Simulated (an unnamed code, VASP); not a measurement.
# EuS: VASP beside the unnamed code, part 2 of 2

Wanted: the spread between two codes on one cell, functional and k mesh. The cell is taken from a series of VASP runs on this material, whose earlier steps may have relaxed, scaled or displaced it; both programs get it as it stands.

VASP 6.6.1 and the unnamed code.

So far: The starting structure; VASP: relaxation of cell and atoms, LDA, DFT+U.

### Step 3. The unnamed code: relaxation of cell and atoms, LDA, DFT+U

Level of this step: the unnamed code beside VASP: Kohn-Sham DFT, plane waves, LDA, DFT+U (unnamed code).

The unnamed code runs on its default PAW (the set named soft_2) files.

The same cell, functional (in two slightly different forms), mesh and smearing now go to the unnamed code, which takes its cutoff from its data sets.

input.yaml

```yaml
crystal:
  lattice:
    - [0.0, 2.9035945103, 2.9035945103]
    - [2.9035945103, 0.0, 2.9035945103]
    - [2.9035945103, 2.9035945103, 0.0]
  atoms:
    - { symbol: Eu, position: [0.0, 0.0, 0.0], spin: 7.0 }
    - { symbol: S, position: [0.5, 0.5, 0.5] }
hamiltonian:
  xc: lda
  pseudopotentials: { kind: paw }
  hubbard: { sites: [{ species: Eu, l: f, u_eff: 6.0 }] }
magnetization:
  spin_polarized: true
kpoints:
  mp_grid: { grid: [10, 10, 10] }
scf:
  occupations: { method: gaussian, width: 0.05 }
relax:
  f_tol: 0.01
  max_steps: 60
  cell: { stress_tol: 0.05 }
output:
  forces: true
  stress: true
```

The run is started by

```console
> dft run input.yaml --threads 4 --pin off --max-ram 9216MiB --backend cpu --events-out ev --progress --plain --runs-dir out
```

Numbers of over 12 decimals in the logs are rounded to 6 here.

What it wrote:

```text
Eu: projections on atomic orbitals take those of the free atom [Kr 4d10] 4f7 5s2 5p6 5d0 6s2, of charge +0.00 (hamiltonian.pseudopotentials.projection_atoms); the dataset's partial waves leave at most 1.0e-3 of an orbital's norm unspanned inside its sphere
S: projections on atomic orbitals take those of the free atom [Ne] 3s2 3p4, of charge +0.00 (hamiltonian.pseudopotentials.projection_atoms); the dataset's partial waves leave at most 1.6e-7 of an orbital's norm unspanned inside its sphere
Engine: dft, aarch64-unknown-linux-gnu
Pseudopotentials: kind: paw
Pseudopotential: Eu, paw, valence charge 17, recommended cutoff 420 eV (normal), Eu.paw
Pseudopotential: S, paw, valence charge 6, recommended cutoff 420 eV (normal), S.paw
Functional definition: SPW92
  exchange = slater_x
  correlation = pw_c
Crystal: 2 atoms, lattice volume = 48.960 Å³
Basis set: ecut = 420 eV, 941 PW (Γ)
Bands: 19, of which v1, the nominal top of the filled ones, is band 12 counted from 1 (11 counted from 0)
Symmetry: 48 space group operations
Space group: Fm-3m (ITA 225), of the structure as read, at distance tolerance 3.7e-5 Å
Magnetic group: BNS 225.116 (UNI 1618), of the structure as read, at distance tolerance 3.7e-5 Å
k-points: 47 of 1000
Non-local potential: Eu, projectors of the file, l = 0: 3, l = 1: 2, l = 2: 2, l = 3: 3
Non-local potential: S, projectors of the file, l = 0: 2, l = 1: 2, l = 2: 2
PAW form: soft (Blöchl's): semilocal exchange-correlation on the pseudo side does not see the compensation charge
PAW frozen core: Eu, regenerated for the run's functional, and the local potential with it (the file was generated under x = pbe(κ = 0.804, μ = 0.219515), c = pbe(β = 0.066725))
PAW frozen core: S, regenerated for the run's functional, and the local potential with it (the file was generated under x = pbe(κ = 0.804, μ = 0.219515), c = pbe(β = 0.066725))
PAW one-centre angular grid: Eu, 590 points (default); XC on 64 Gauss nodes
PAW one-centre angular grid: S, 110 points (default); XC on 64 Gauss nodes
Initial density: superposition of atomic densities (chi_scale 0.1, normalization cell)
Starting moments: Σ|m| = 7 μB on 1 of 2 sites
Initial wavefunctions: pseudopotential atomic-orbital guess
Functional: x = slater, c = lda
SCF iter   1: F=—  HF=-9437.826193 eV  |F-HF|=—  |Δ(HF+E_count)|=         —  Δρ=2.93e-1 (↑2.93e-1 ↓2.21e-1)  dr2=2.77e0  dr2_m=2.95e1  M=7.000 μB ∫|m|=7.233 μB  β_m=1.00  ethr=3.10e-3  ⟨swp⟩=5.8  Hψ=8599  notcnv=0
preconditioner: auto → none  [insulator: Δε(μ)=1.131 eV  Ē_g=13.210 eV  σ=0.050 eV  W_gap=1.00  n_scr=14 (ndim 8)  ℏωp=24.3 eV  f_vac=0.000  D(μ)=0.00/eV (n_scr^D=0)  ε∞_Penn≈4.4]
SCF iter   2: F=—  HF=-9430.727346 eV  |F-HF|=—  |Δ(HF+E_count)|=    7.10e0  Δρ=3.41e-2 (↑3.41e-2 ↓2.15e-2)  dr2=2.37e-1  dr2_m=3.01e-1  M=7.000 μB ∫|m|=7.169 μB  β_m=1.00  ethr=3.10e-3  ⟨swp⟩=3.2  Hψ=5113  notcnv=0  defer=146
SCF iter   3: F=—  HF=-9433.839496 eV  |F-HF|=—  |Δ(HF+E_count)|=    3.11e0  Δρ=1.05e-2 (↑1.05e-2 ↓5.22e-3)  dr2=5.94e-2  dr2_m=9.18e-3  M=7.000 μB ∫|m|=7.155 μB  β_m=1.00  ethr=1.03e-3  ⟨swp⟩=3.8  Hψ=3742  notcnv=0  defer=146
SCF iter   4: F=—  HF=-9436.880109 eV  |F-HF|=—  |Δ(HF+E_count)|=    3.04e0  Δρ=5.20e-3 (↑4.80e-3 ↓5.20e-3)  dr2=1.29e-2  dr2_m=5.92e-3  M=7.000 μB ∫|m|=7.142 μB  β_m=0.30  ethr=2.58e-4  ⟨swp⟩=3.6  Hψ=3933  notcnv=0  defer=148
Mixer restart at iter 4: flushing history
spin-set hold released at iteration 4 (site moments contracting): the magnetisation degrees of freedom join the quasi-Newton model from the next iteration; the mixer history was flushed
SCF iter   5: F=—  HF=-9438.358826 eV  |F-HF|=—  |Δ(HF+E_count)|=    1.48e0  Δρ=6.24e-3 (↑3.94e-3 ↓6.24e-3)  dr2=1.13e-2  dr2_m=7.54e-3  M=7.000 μB ∫|m|=7.136 μB  β_m=0.64  ethr=5.60e-5  ⟨swp⟩=2.7  Hψ=3660  notcnv=0  defer=150
SCF iter   6: F=—  HF=-9439.368685 eV  |F-HF|=—  |Δ(HF+E_count)|=    1.01e0  Δρ=9.24e-3 (↑9.24e-3 ↓4.43e-4)  dr2=3.47e-2  dr2_m=9.42e-3  M=7.000 μB ∫|m|=7.122 μB  β_m=0.54  ethr=4.93e-5  ⟨swp⟩=4.9  Hψ=4979  notcnv=0  defer=152
SCF iter   7: F=—  HF=-9439.356899 eV  |F-HF|=—  |Δ(HF+E_count)|=   1.18e-2  Δρ=1.40e-3 (↑9.72e-4 ↓1.40e-3)  dr2=6.47e-4  dr2_m=5.50e-4  M=7.000 μB ∫|m|=7.127 μB  β_m=0.56  ethr=4.93e-5  ⟨swp⟩=3.2  Hψ=4300  notcnv=0  defer=153
SCF iter   8: F=—  HF=-9439.358031 eV  |F-HF|=—  |Δ(HF+E_count)|=   1.13e-3  Δρ=6.94e-4 (↑6.94e-4 ↓5.52e-4)  dr2=1.13e-4  dr2_m=1.61e-4  M=7.000 μB ∫|m|=7.126 μB  β_m=0.59  ethr=2.81e-6  ⟨swp⟩=2.9  Hψ=3195  notcnv=0  defer=152
SCF iter   9: F=—  HF=-9439.358102 eV  |F-HF|=—  |Δ(HF+E_count)|=   7.14e-5  Δρ=2.27e-4 (↑2.07e-4 ↓2.27e-4)  dr2=2.65e-5  dr2_m=1.79e-5  M=7.000 μB ∫|m|=7.126 μB  β_m=0.55  ethr=4.92e-7  ⟨swp⟩=2.1  Hψ=2549  notcnv=0  defer=152
SCF iter  10: F=—  HF=-9439.358101 eV  |F-HF|=—  |Δ(HF+E_count)|=   1.66e-6  Δρ=5.61e-5 (↑4.05e-5 ↓5.61e-5)  dr2=8.86e-8  dr2_m=1.03e-6  M=7.000 μB ∫|m|=7.126 μB  β_m=0.74  ethr=4.35e-10  ⟨swp⟩=4.3  Hψ=7568  notcnv=0
SCF iter  11: F=-9439.358101 eV  HF=-9439.358101 eV  |F-HF|=4.64e-9  |Δ(HF+E_count)|=   4.39e-7  Δρ=3.12e-6 (↑3.12e-6 ↓2.44e-6)  dr2=8.48e-9  dr2_m=6.56e-10  M=7.000 μB ∫|m|=7.126 μB  ethr=3.85e-10  ⟨swp⟩=4.7  Hψ=5570  notcnv=0
[...]
atom   1  Eu    -0.00000000    -0.00000000    -0.00000000
  atom   2  S      0.00000000     0.00000000     0.00000000
  max |Σ_I F_I| component: 3.12e-30 eV/Å
--- Stress (GPa, compression-positive) ---
       -0.000977      -0.000000      -0.000000
       -0.000000      -0.000977      -0.000000
       -0.000000      -0.000000      -0.000977
  P = ⅓ Tr σ = -0.0010 GPa (-0.010 kbar)
Occupation matrices written to <dir>
--- The result so far, ahead of a search for a lower minimum behind the relaxation; the run's own can be another ---
--- Relaxed structure (3 steps of the walk, 3 accepted, 1 SCFs on fresh bases) ---
  F+E_penalty+E_count = -9439.35821453 eV   max|allowed force component| = 1.726e-30 eV/Å   (the final SCF, on the basis selected at the relaxed cell)
  cell:  # Å, volume = 48.7928 Å³
    - [0, 2.900294, 2.900294]
    - [2.900294, 0, 2.900294]
    - [2.900294, 2.900294, 0]
  atoms:
    - { symbol: Eu, position: [0, 0, 0] }
    - { symbol: S, position: [0.5, 0.5, 0.5] }
--- Search for a lower minimum behind the relaxation: the rows below count on from the relaxation's ---
SCF iter   1: F=—  HF=-9437.823929 eV  |F-HF|=—  |Δ(HF+E_count)|=         —  Δρ=2.93e-1 (↑2.93e-1 ↓2.21e-1)  dr2=2.76e0  dr2_m=2.95e1  M=7.000 μB ∫|m|=7.232 μB  β_m=1.00  ethr=3.10e-3  ⟨swp⟩=5.8  Hψ=8647  notcnv=0
preconditioner: auto → none  [insulator: Δε(μ)=1.113 eV  Ē_g=13.215 eV  σ=0.050 eV  W_gap=1.00  n_scr=14 (ndim 8)  ℏωp=24.4 eV  f_vac=0.000  D(μ)=0.00/eV (n_scr^D=0)  ε∞_Penn≈4.4]
SCF iter   2: F=—  HF=-9430.739399 eV  |F-HF|=—  |Δ(HF+E_count)|=    7.08e0  Δρ=3.40e-2 (↑3.40e-2 ↓2.15e-2)  dr2=2.36e-1  dr2_m=2.99e-1  M=7.000 μB ∫|m|=7.169 μB  β_m=1.00  ethr=3.10e-3  ⟨swp⟩=3.2  Hψ=5103  notcnv=0  defer=148
SCF iter   3: F=—  HF=-9433.839293 eV  |F-HF|=—  |Δ(HF+E_count)|=    3.10e0  Δρ=1.05e-2 (↑1.05e-2 ↓5.21e-3)  dr2=5.94e-2  dr2_m=9.12e-3  M=7.000 μB ∫|m|=7.155 μB  β_m=1.00  ethr=1.03e-3  ⟨swp⟩=3.8  Hψ=3758  notcnv=0  defer=148
SCF iter   4: F=—  HF=-9436.882036 eV  |F-HF|=—  |Δ(HF+E_count)|=    3.04e0  Δρ=5.22e-3 (↑4.80e-3 ↓5.22e-3)  dr2=1.29e-2  dr2_m=5.93e-3  M=7.000 μB ∫|m|=7.142 μB  β_m=0.30  ethr=2.58e-4  ⟨swp⟩=3.6  Hψ=3922  notcnv=0  defer=150
Mixer restart at iter 4: flushing history
spin-set hold released at iteration 4 (site moments contracting): the magnetisation degrees of freedom join the quasi-Newton model from the next iteration; the mixer history was flushed
SCF iter   5: F=—  HF=-9438.359693 eV  |F-HF|=—  |Δ(HF+E_count)|=    1.48e0  Δρ=6.26e-3 (↑3.94e-3 ↓6.26e-3)  dr2=1.13e-2  dr2_m=7.55e-3  M=7.000 μB ∫|m|=7.136 μB  β_m=0.64  ethr=5.59e-5  ⟨swp⟩=2.7  Hψ=3668  notcnv=0  defer=152
SCF iter   6: F=—  HF=-9439.368946 eV  |F-HF|=—  |Δ(HF+E_count)|=    1.01e0  Δρ=9.33e-3 (↑9.33e-3 ↓4.44e-4)  dr2=3.53e-2  dr2_m=9.57e-3  M=7.000 μB ∫|m|=7.122 μB  β_m=0.53  ethr=4.93e-5  ⟨swp⟩=5.0  Hψ=5010  notcnv=0  defer=154
SCF iter   7: F=—  HF=-9439.357000 eV  |F-HF|=—  |Δ(HF+E_count)|=   1.19e-2  Δρ=1.41e-3 (↑9.77e-4 ↓1.41e-3)  dr2=6.47e-4  dr2_m=5.53e-4  M=7.000 μB ∫|m|=7.127 μB  β_m=0.56  ethr=4.93e-5  ⟨swp⟩=3.1  Hψ=4266  notcnv=0  defer=155
SCF iter   8: F=—  HF=-9439.358144 eV  |F-HF|=—  |Δ(HF+E_count)|=   1.14e-3  Δρ=6.99e-4 (↑6.99e-4 ↓5.54e-4)  dr2=1.12e-4  dr2_m=1.62e-4  M=7.000 μB ∫|m|=7.126 μB  β_m=0.59  ethr=2.81e-6  ⟨swp⟩=2.9  Hψ=3199  notcnv=0  defer=153
SCF iter   9: F=—  HF=-9439.358216 eV  |F-HF|=—  |Δ(HF+E_count)|=   7.23e-5  Δρ=2.28e-4 (↑2.08e-4 ↓2.28e-4)  dr2=2.67e-5  dr2_m=1.80e-5  M=7.000 μB ∫|m|=7.126 μB  β_m=0.55  ethr=4.88e-7  ⟨swp⟩=2.1  Hψ=2557  notcnv=0  defer=153
SCF iter  10: F=—  HF=-9439.358214 eV  |F-HF|=—  |Δ(HF+E_count)|=   2.00e-6  Δρ=5.63e-5 (↑4.09e-5 ↓5.63e-5)  dr2=8.74e-8  dr2_m=1.04e-6  M=7.000 μB ∫|m|=7.126 μB  β_m=0.74  ethr=4.35e-10  ⟨swp⟩=2.8  Hψ=5764  notcnv=0
SCF iter  11: F=-9439.358215 eV  HF=-9439.358215 eV  |F-HF|=4.68e-9  |Δ(HF+E_count)|=   4.42e-7  Δρ=3.13e-6 (↑3.13e-6 ↓2.45e-6)  dr2=8.54e-9  dr2_m=6.50e-10  M=7.000 μB ∫|m|=7.126 μB  ethr=3.80e-10  ⟨swp⟩=3.0  Hψ=4079  notcnv=0
SCF 1 converged in 11 iterations: F = -9439.358215 eV  dr2 = 8.54e-9
SCF converged after 6 iterations
Magnetization: 7.0000 μB (15.0000 up, 8.0000 down)
Absolute magnetization: 7.1260 μB (∫|ρ↑−ρ↓|, with the PAW one-centre terms)
Spin contamination: 0.0090 ħ² per cell (⟨S²⟩ above its minimum at these occupations)
Per-site moments (μB) at R_I (Å): [(6.825670, 1.196371), (-0.057699, 1.196371)]
Free energy (F): -9439.358215 eV
Harris-Foulkes:  -9439.358215 eV  (|F-HF|=3.64e-12)
Internal energy: -9439.358200 eV  (E = F + TS)
E sigma→0 (E₀):  -9439.358208 eV
Entropy (-TS):   -0.000014 eV (-0.007 meV/atom)
Fermi energy:    9.946633 eV
--- Per-component energies (eV) ---
  E_band       = -1.435576
  E_kinetic    = 461.700114
  E_local      = -2086.464721  (includes V_loc(G=0)·N_el)
  E_nonlocal   = 513.985747
  E_hartree    = 829.432935
  E_xc         = -273.338531
  E_vxc        = -292.061681  (∫ρ·V_xc dr)
  E_hubbard    = 0.185461  (on-site DFT+U / exact-exchange correction)
  E_vhub       = -20.538313  (the Hubbard potential's part of the band-sum identity)
  E_paw        = -6760.694953  (= ΣΔE_a)
  E_vpaw       = -236.922592  (= ΣTr[D̂ρ^β])
  E_aug_tail   = 0.000001  (compensation charges beyond the density's cutoff)
  E_ewald      = -2125.452339
  E_core_change = 1.288086  (= ΣΔE_core)
  E_smearing   = -0.000014  (= −TS)
  E_closure    = 0.000000  (closes the sum)
  Σ components = -9439.358215   (vs F -9439.358215, Δ=0.00e0)
--- Forces (eV/Å), atoms counted from 1 ---
  atom   1  Eu    -0.00000000    -0.00000000    -0.00000000
  atom   2  S      0.00000000     0.00000000     0.00000000
  max |Σ_I F_I| component: 3.12e-30 eV/Å
--- Stress (GPa, compression-positive) ---
       -0.000977      -0.000000      -0.000000
       -0.000000      -0.000977      -0.000000
       -0.000000      -0.000000      -0.000977
  P = ⅓ Tr σ = -0.0010 GPa (-0.010 kbar)
--- Relaxed structure (3 steps of the walk, 3 accepted, 1 SCFs on fresh bases) ---
  F+E_penalty+E_count = -9439.35821453 eV   max|allowed force component| = 1.726e-30 eV/Å   (the final SCF, on the basis selected at the relaxed cell)
  cell:  # Å, volume = 48.7928 Å³
    - [0, 2.900294, 2.900294]
    - [2.900294, 0, 2.900294]
    - [2.900294, 2.900294, 0]
  atoms:
    - { symbol: Eu, position: [0, 0, 0] }
    - { symbol: S, position: [0.5, 0.5, 0.5] }
```

Run time: 15 s. Hardware: 4 threads of Arm Neoverse N1, shared host; peak memory 0.46 GiB; 52 s of CPU time.

### Step 4. Side by side

Known differences besides the potentials themselves: U acts on the PAW sphere in VASP and on atomic orbitals in the unnamed code, so only states and trends compare; the two LDA forms differ slightly; both relaxations stop at a tolerance, which leaves soft axes loose, and VASP keeps its plane-wave basis; the cutoff is 420 eV in the unnamed code and 450 eV in VASP; the unnamed code makes its cores anew for this functional, VASP keeps those of its PBE data sets; VASP's log shows a relativistic correction to its local exchange, the unnamed code's none; the unnamed code adds a Pulay correction to the stress that steers its cell, VASP none; site moments are counted in spheres of each program's own size. Total energies have different zeros and are not compared.

The two programs side by side:

| quantity | unnamed code | VASP | difference |
| --- | --- | --- | --- |
| volume (Å³) | 48.79 | 48.89 | -0.21 % |
| edge a after relaxation, in the typed setting (Å) | 4.102 | 4.104 | -0.07 % |
| total moment (μB) | 7.00 | 7.00 | 0.00 |
| moment on Eu1 (μB) | 6.83 | 6.73 | +0.10 |
| moment on S2 (μB) | -0.06 | -0.06 | 0.00 |

VASP's last cycles still show a density residual of 3e-03, so its state may not be settled. The walks stopped with 0.00 GPa left in the unnamed code and 0.03 GPa in VASP; each walk ends within a tolerance, so the volume difference is uncertain by about these residues over the bulk modulus, most in soft cells.

### Step 5. Summary of results

| Item | Value |
| --- | --- |
| difference in volume (relaxation of cell and atoms, LDA, DFT+U) | -0.21 % |

What this shows: The difference in volume is -0.21 % (relaxation of cell and atoms, LDA, DFT+U). How closely two codes agree says nothing of how well the functional describes the real material.

[Lines on the potential files, build, host, timing and source positions are cut from VASP's logs without a mark.]

[Logs are printed without paths, hosts, clocks, repeated set-up lines and the standing remarks that a program may print on its own settings, such as how far it seeks lower states.]

[Hosts, paths, dates, database ids (printed as entryN), source tags and the programs' standing remarks are cut or masked in the printed files.]
